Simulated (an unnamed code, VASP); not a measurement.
# Cross-check of GePt between VASP and the unnamed code

Wanted: the spread between two codes on one cell, functional and k mesh. The structure shown comes from an earlier run, which isn't shown and may have moved the atoms alone.

Method: plane waves, with VASP 6.6.1 beside it; PBEsol, in the unnamed code.

## Step 1: Starting point

The structure is orthorhombic, space group Pnma (No. 62). Conventional cell: a = 5.747 Å, b = 3.702 Å, c = 6.095 Å, α = 90.00°, β = 90.00°, γ = 90.00°. Nearest to Ge lie 6 Pt at 2.49 to 2.66 Å. Nearest to Pt lie 6 Ge at 2.49 to 2.66 Å. Farther neighbours are not listed.

## Step 2: unnamed code: elastic constants, PBEsol

The unnamed code runs on its default PAW (the set named soft_2) files.

Elastic constants are differences of stresses under small strains, so they test the stress and the mesh.

Input file input.yaml:

```yaml
crystal:
  lattice:
    - [5.7474310674, 0.0, 0.0]
    - [0.0, 3.7017711236, 0.0]
    - [0.0, 0.0, 6.0949934521]
  atoms:
    - { symbol: Ge, position: [0.186558456, 0.25, 0.5875721632] }
    - { symbol: Ge, position: [0.313441544, 0.75, 0.0875721632] }
    - { symbol: Ge, position: [0.686558456, 0.25, 0.9124278368] }
    - { symbol: Ge, position: [0.813441544, 0.75, 0.4124278368] }
    - { symbol: Pt, position: [1.0012041615, 0.25, 0.1923247352] }
    - { symbol: Pt, position: [0.4987958385, 0.75, 0.6923247352] }
    - { symbol: Pt, position: [0.5012041615, 0.25, 0.3076752648] }
    - { symbol: Pt, position: [-0.0012041615, 0.75, 0.8076752648] }
kpoints:
  mp_grid: { grid: [2, 4, 2] }
hamiltonian:
  xc: pbesol
scf:
  occupations: { method: gaussian, width: 0.05 }
output:
  forces: true
  stress: true
  eigenvalues: true
elastic:
  mode: relaxed_ion
  stencil: two_point
  amplitude: 0.002
```

Command:

```sh
> dft run input.yaml --threads 4 --pin off --max-ram 16384MiB --backend cpu --events-out ev --progress --plain --runs-dir out
```

Numbers of over 12 decimals in the logs are rounded to 6 here.

What it wrote:

```text
Engine: dft, x86_64-unknown-linux-gnu
Pseudopotentials: kind: paw
Pseudopotential: Ge, paw, valence charge 14, recommended cutoff 420 eV (normal), Ge.paw
Pseudopotential: Pt, paw, valence charge 18, recommended cutoff 420 eV (normal), Pt.paw
Functional definition: PBEsol
  exchange = pbesol_x
  correlation = pbesol_c
Crystal: 8 atoms, lattice volume = 129.675 Å³
Basis set: ecut = 420 eV, 2543 PW (Γ), exchange–correlation on 80×50×90 points (8 copies of the dense FFT grid, shifted against one another)
Bands: 77, of which v1, the nominal top of the filled ones, is band 64 counted from 1 (63 counted from 0)
Symmetry: 8 space group operations
Space group: Pnma (ITA 62), of the structure as read, at distance tolerance 5.1e-5 Å
k-points: 12 of 16
Non-local potential: Ge, projectors of the file, l = 0: 2, l = 1: 2, l = 2: 3, l = 3: 1
Non-local potential: Pt, projectors of the file, l = 0: 3, l = 1: 2, l = 2: 2, l = 3: 1
PAW form: soft (Blöchl's): semilocal exchange-correlation on the pseudo side does not see the compensation charge
PAW frozen core: Ge, regenerated for the run's functional, and the local potential with it (the file was generated under x = pbe(κ = 0.804, μ = 0.219515), c = pbe(β = 0.066725))
PAW frozen core: Pt, regenerated for the run's functional, and the local potential with it (the file was generated under x = pbe(κ = 0.804, μ = 0.219515), c = pbe(β = 0.066725))
PAW one-centre angular grid: Ge, 590 points (default); XC on 64 Gauss nodes
PAW one-centre angular grid: Pt, 590 points (default); XC on 64 Gauss nodes
Initial density: superposition of atomic densities (neutral atoms: chi_scale 0, normalization atom), corrected by the library's trained network
Initial wavefunctions: pseudopotential atomic-orbital guess
Functional: x = pbesol(κ = 0.804, μ = 0.123457), c = pbesol(β = 0.046)
SCF iter   1: F=—  HF=-66553.231365 eV  |F-HF|=—  |Δ(HF+E_count)|=         —  Δρ=5.22e-3  dr2=2.45e-2  ethr=1.77e-3  ⟨swp⟩=5.9  Hψ=3102  notcnv=0  defer=5
preconditioner: auto → Resta (q_TF=auto, 2.722 Å⁻¹)  ε∞=4.4  [insulator: Δε(μ)=0.483 eV  Ē_g=17.341 eV  σ=0.050 eV  W_gap=1.00  n_scr=42 (ndim 8)  ℏωp=31.9 eV  f_vac=0.001  D(μ)=0.00/eV (n_scr^D=0)  ε∞_Penn≈4.4]
SCF iter   2: F=—  HF=-66553.227275 eV  |F-HF|=—  |Δ(HF+E_count)|=   4.09e-3  Δρ=2.38e-3  dr2=4.70e-3  ethr=1.91e-5  ⟨swp⟩=2.1  Hψ=1565  notcnv=0  defer=34
SCF iter   3: F=—  HF=-66553.226547 eV  |F-HF|=—  |Δ(HF+E_count)|=   7.28e-4  Δρ=6.72e-4  dr2=3.09e-4  ethr=3.67e-6  ⟨swp⟩=2.0  Hψ=1102  notcnv=0  defer=34
SCF iter   4: F=—  HF=-66553.226502 eV  |F-HF|=—  |Δ(HF+E_count)|=   4.50e-5  Δρ=2.16e-4  dr2=3.88e-5  ethr=2.41e-7  ⟨swp⟩=2.2  Hψ=1367  notcnv=0  defer=34
SCF iter   5: F=—  HF=-66553.226451 eV  |F-HF|=—  |Δ(HF+E_count)|=   5.12e-5  Δρ=3.46e-5  dr2=1.53e-6  ethr=3.03e-8  ⟨swp⟩=2.2  Hψ=1279  notcnv=0  defer=34
SCF iter   6: F=—  HF=-66553.226451 eV  |F-HF|=—  |Δ(HF+E_count)|=   3.62e-7  Δρ=8.22e-6  dr2=8.30e-8  ethr=1.20e-9  ⟨swp⟩=2.5  Hψ=1236  notcnv=0  defer=34
SCF iter   7: F=—  HF=-66553.226451 eV  |F-HF|=—  |Δ(HF+E_count)|=   1.68e-8  Δρ=1.53e-6  dr2=2.91e-9  ethr=6.48e-11  ⟨swp⟩=2.0  Hψ=1131  notcnv=0  defer=34
SCF iter   8: F=—  HF=-66553.226451 eV  |F-HF|=—  |Δ(HF+E_count)|=  8.44e-10  Δρ=2.56e-7  dr2=6.77e-11  ethr=2.27e-12  ⟨swp⟩=2.0  Hψ=1161  notcnv=0  defer=34
SCF iter   9: F=—  HF=-66553.226451 eV  |F-HF|=—  |Δ(HF+E_count)|=  1.46e-11  Δρ=5.14e-8  dr2=2.78e-12  ethr=5.29e-14 (applied; sched 1.00e-12)  ⟨swp⟩=2.9  Hψ=1510  notcnv=0  defer=83
SCF iter  10: F=-66553.226451 eV  HF=-66553.226451 eV  |F-HF|=0.00e0  |Δ(HF+E_count)|=    0.00e0  Δρ=9.44e-9  dr2=7.54e-14  ethr=1.00e-12  ⟨swp⟩=7.2  Hψ=4130  notcnv=0
SCF 1 converged in 10 iterations: F = -66553.226451 eV  dr2 = 7.54e-14
  greatest PAW one-centre occupation: 1.000 electrons in one spin orbital (limit 2), on the Pt atom at site 7 (counted from 0), in its partial waves of l = 0
relax step   1: F+E_penalty+E_count = -66553.22645096 eV  Δ(F+E_penalty+E_count) = +0.000e0 eV  max|allowed force component| = 7.318e-4 eV/Å  Δτ_max = 0.0000 Å  (10 SCF iters, accepted)
Initial density: handed on by an earlier stage of this run
Initial wavefunctions: pseudopotential atomic-orbital guess (no wavefunctions were taken with the density)
iter 1 solved again at ethr=7.32e-7 eV; its pass at ethr=3.10e-3 eV (dr2=9.37e-4 eV) is discarded
SCF iter   1: F=—  HF=-66553.226811 eV  |F-HF|=—  |Δ(HF+E_count)|=         —  Δρ=1.11e-3  dr2=7.98e-4  ethr=7.32e-7  ⟨swp⟩=3.0  Hψ=5302  notcnv=0
preconditioner: auto → Resta (q_TF=auto, 2.722 Å⁻¹)  ε∞=4.4  [insulator: Δε(μ)=0.479 eV  Ē_g=17.379 eV  σ=0.050 eV  W_gap=1.00  n_scr=42 (ndim 8)  ℏωp=31.9 eV  f_vac=0.001  D(μ)=0.00/eV (n_scr^D=0)  ε∞_Penn≈4.4]
SCF iter   2: F=—  HF=-66553.226538 eV  |F-HF|=—  |Δ(HF+E_count)|=   2.72e-4  Δρ=5.11e-4  dr2=1.52e-4  ethr=6.24e-7  ⟨swp⟩=2.7  Hψ=1424  notcnv=0
[...]
E_kinetic    = 3007.118076
  E_local      = -15064.677815  (includes V_loc(G=0)·N_el)
  E_nonlocal   = 2492.625788
  E_hartree    = 6185.567893
  E_xc         = -1346.117261
  E_vxc        = -1475.211101  (∫ρ·V_xc dr)
  E_paw        = -45184.884351  (= ΣΔE_a)
  E_vpaw       = -2421.829999  (= ΣTr[D̂ρ^β])
  E_aug_tail   = 0.001981  (compensation charges beyond the density's cutoff)
  E_ewald      = -16647.680433
  E_core_change = 4.819670  (= ΣΔE_core)
  E_smearing   = -0.000000  (= −TS)
  E_closure    = 0.000000  (closes the sum)
  Σ components = -66553.226451   (vs F -66553.226451, Δ=0.00e0)
--- Forces (eV/Å), atoms counted from 1 ---
  atom   1  Ge    -0.00000015    -0.00000000     0.00000006
  atom   2  Ge     0.00000015    -0.00000000     0.00000006
  atom   3  Ge    -0.00000015    -0.00000000    -0.00000006
  atom   4  Ge     0.00000015    -0.00000000    -0.00000006
  atom   5  Pt     0.00000544    -0.00000000     0.00000197
  atom   6  Pt    -0.00000544    -0.00000000     0.00000197
  atom   7  Pt     0.00000544    -0.00000000    -0.00000197
  atom   8  Pt    -0.00000544    -0.00000000    -0.00000197
  max |Σ_I F_I| component: 1.69e-21 eV/Å
--- Stress (GPa, compression-positive) ---
       -0.003700      -0.000000      -0.000000
       -0.000000      -0.000055       0.000000
        0.000000       0.000000      -0.002155
  P = ⅓ Tr σ = -0.0020 GPa (-0.020 kbar)
--- Band table (eV; the first three rows and the last of 12) ---
  k-point 0: bands = [... 60 lower, 15.2145, 16.2148, 16.2668, 16.7267, 18.3697, 18.6360, 20.6727, 20.9333, ... 9 higher]
  k-point 1: bands = [... 60 lower, 15.8302, 15.8302, 17.7094, 17.7094, 18.7550, 18.7550, 19.6202, 19.6202, ... 9 higher]
  k-point 2: bands = [... 60 lower, 15.3257, 16.5900, 16.6544, 17.0772, 18.2129, 18.4853, 18.8073, 19.7515, ... 9 higher]
  k-point 11: bands = [... 60 lower, 15.2405, 15.2405, 15.2405, 15.2405, 20.1801, 20.1801, 20.1801, 20.1801, ... 9 higher]
--- Elastic constants: 6 strain directions × 2 members + reference (group order 8) ---
  dense FFT box of the reference and of every strained cell: 40×25×45
  strains applied: 11, 22, 33, 23, 13, 12; error gains: componentwise 1.00 (the most a stress slope's error grows in a printed constant), spectral 1.00 (1 for all six strains in a standard setting)
  reference relaxed by the batch: 4 steps; max|allowed force component| 7.32e-4 eV/Å at the deck's positions, 5.44e-6 at the last accepted step, 5.44e-6 by the solve of record
  largest displacement 1.2e-4 Å; the constants are those of the deck's cell at these positions:
  atoms:
    - { symbol: Ge, position: [0.186574, 0.25, 0.587586] }
    - { symbol: Ge, position: [0.313426, 0.75, 0.087586] }
    - { symbol: Ge, position: [0.686574, 0.25, 0.912414] }
    - { symbol: Ge, position: [0.813426, 0.75, 0.412414] }
    - { symbol: Pt, position: [1.001202, 0.25, 0.192323] }
    - { symbol: Pt, position: [0.498798, 0.75, 0.692323] }
    - { symbol: Pt, position: [0.501202, 0.25, 0.307677] }
    - { symbol: Pt, position: [-0.00120223, 0.75, 0.807677] }
  C = ∂σ_k/∂η_j (tension-positive GPa; Voigt order 11 22 33 23 13 12):
       277.637    124.665    121.042      0.000      0.000     -0.000
       124.727    230.410    127.683     -0.000     -0.000     -0.000
       121.051    127.627    242.068     -0.000     -0.000     -0.000
        -0.000      0.000      0.000     81.120     -0.000      0.000
         0.000     -0.000      0.000      0.000     88.971      0.000
        -0.000     -0.000     -0.000     -0.000      0.000     70.759
  reference stress σ⁰ (GPa):      0.004      0.000      0.002     -0.000      0.000      0.000
  C* (energy form; C + prestress term) asymmetry max|C*_kj − C*_jk| = 5.860e-2 GPa — a small one proves nothing (zero by symmetry where the batch's group is 432, −43m or m−3m); a large one is finite-difference/SCF noise where every solve meets its electron count
  moduli (Voigt/Reuss/Hill, GPa): K = 166.32/165.58/165.95   G = 73.28/71.15/72.22   E = 189.20   ν = 0.310
  mechanically stable: yes (min eigenvalue of sym C = 70.76 GPa)
  strain η (Voigt 11):  stress-route row diagonal C_11 = 277.64 GPa, energy-path curvature d²(F+E_count+ΔE)/dδ²/Ω₀ = 277.60 GPa
         δ    σ_11 (GPa)             F (eV)   n_scf  n_hpsi   n_pw
    -2.000e-3      -0.5556      -66553.2260258      12   16770   2556   relax 5 steps, max|allowed force component| 2.23e-5 eV/Å
     2.000e-3       0.5550      -66553.2260037      12   16546   2572   relax 4 steps, max|allowed force component| 6.36e-6 eV/Å
  strain η (Voigt 22):  stress-route row diagonal C_22 = 230.41 GPa, energy-path curvature d²(F+E_count+ΔE)/dδ²/Ω₀ = 230.49 GPa
         δ    σ_22 (GPa)             F (eV)   n_scf  n_hpsi   n_pw
    -2.000e-3      -0.4631      -66553.2260988      12   16831   2564   relax 5 steps, max|allowed force component| 2.12e-5 eV/Å
     2.000e-3       0.4586      -66553.2260448      12   16494   2564   relax 5 steps, max|allowed force component| 2.36e-6 eV/Å
  strain η (Voigt 33):  stress-route row diagonal C_33 = 242.07 GPa, energy-path curvature d²(F+E_count+ΔE)/dδ²/Ω₀ = 242.06 GPa
         δ    σ_33 (GPa)             F (eV)   n_scf  n_hpsi   n_pw
    -2.000e-3      -0.4847      -66553.2260923      12   16818   2556   relax 5 steps, max|allowed force component| 2.18e-5 eV/Å
     2.000e-3       0.4836      -66553.2260658      12   16545   2564   relax 3 steps, max|allowed force component| 3.06e-5 eV/Å
  strain η (Voigt 23):  stress-route row diagonal C_44 = 81.12 GPa, energy-path curvature d²(F+E_count+ΔE)/dδ²/Ω₀ = 80.80 GPa
         δ    σ_23 (GPa)             F (eV)   n_scf  n_hpsi   n_pw
    -2.000e-3      -0.1622      -66553.2263104      12   16552   2564   relax 5 steps, max|allowed force component| 8.20e-6 eV/Å
     2.000e-3       0.1622      -66553.2263104      12   16474   2564   relax 3 steps, max|allowed force component| 4.34e-5 eV/Å
  strain η (Voigt 13):  stress-route row diagonal C_55 = 88.97 GPa, energy-path curvature d²(F+E_count+ΔE)/dδ²/Ω₀ = 88.57 GPa
         δ    σ_13 (GPa)             F (eV)   n_scf  n_hpsi   n_pw
    -2.000e-3      -0.1779      -66553.2263169      12   16796   2564   relax 4 steps, max|allowed force component| 2.45e-5 eV/Å
     2.000e-3       0.1779      -66553.2263169      12   16709   2564   relax 4 steps, max|allowed force component| 4.33e-6 eV/Å
  strain η (Voigt 12):  stress-route row diagonal C_66 = 70.76 GPa, energy-path curvature d²(F+E_count+ΔE)/dδ²/Ω₀ = 70.61 GPa
         δ    σ_12 (GPa)             F (eV)   n_scf  n_hpsi   n_pw
    -2.000e-3      -0.1415      -66553.2263398      12   16172   2564   relax 3 steps, max|allowed force component| 4.99e-5 eV/Å
     2.000e-3       0.1415      -66553.2263398      12   16112   2564   relax 3 steps, max|allowed force component| 4.22e-5 eV/Å
```

Wall time 2.1 min (4 threads of Intel Xeon Platinum 8488C (Sapphire Rapids), shared host); peak memory 0.67 GiB.

The column dr2 measures how far the density is from self-consistency, as an energy; F and HF (Harris–Foulkes) agree once it is small.

(Continued in part 2 of 2.)

[Lines on the potential files, build, host, timing and source positions are cut from VASP's logs without a mark.]

[Logs are printed without paths, hosts, clocks, repeated set-up lines and the standing remarks that a program may print on its own settings, such as how far it seeks lower states.]

[Hosts, paths, dates, database ids (printed as entryN), source tags and the programs' standing remarks are cut or masked in the printed files.]

[VASP runs that did not converge can be left out without a line of their own.]
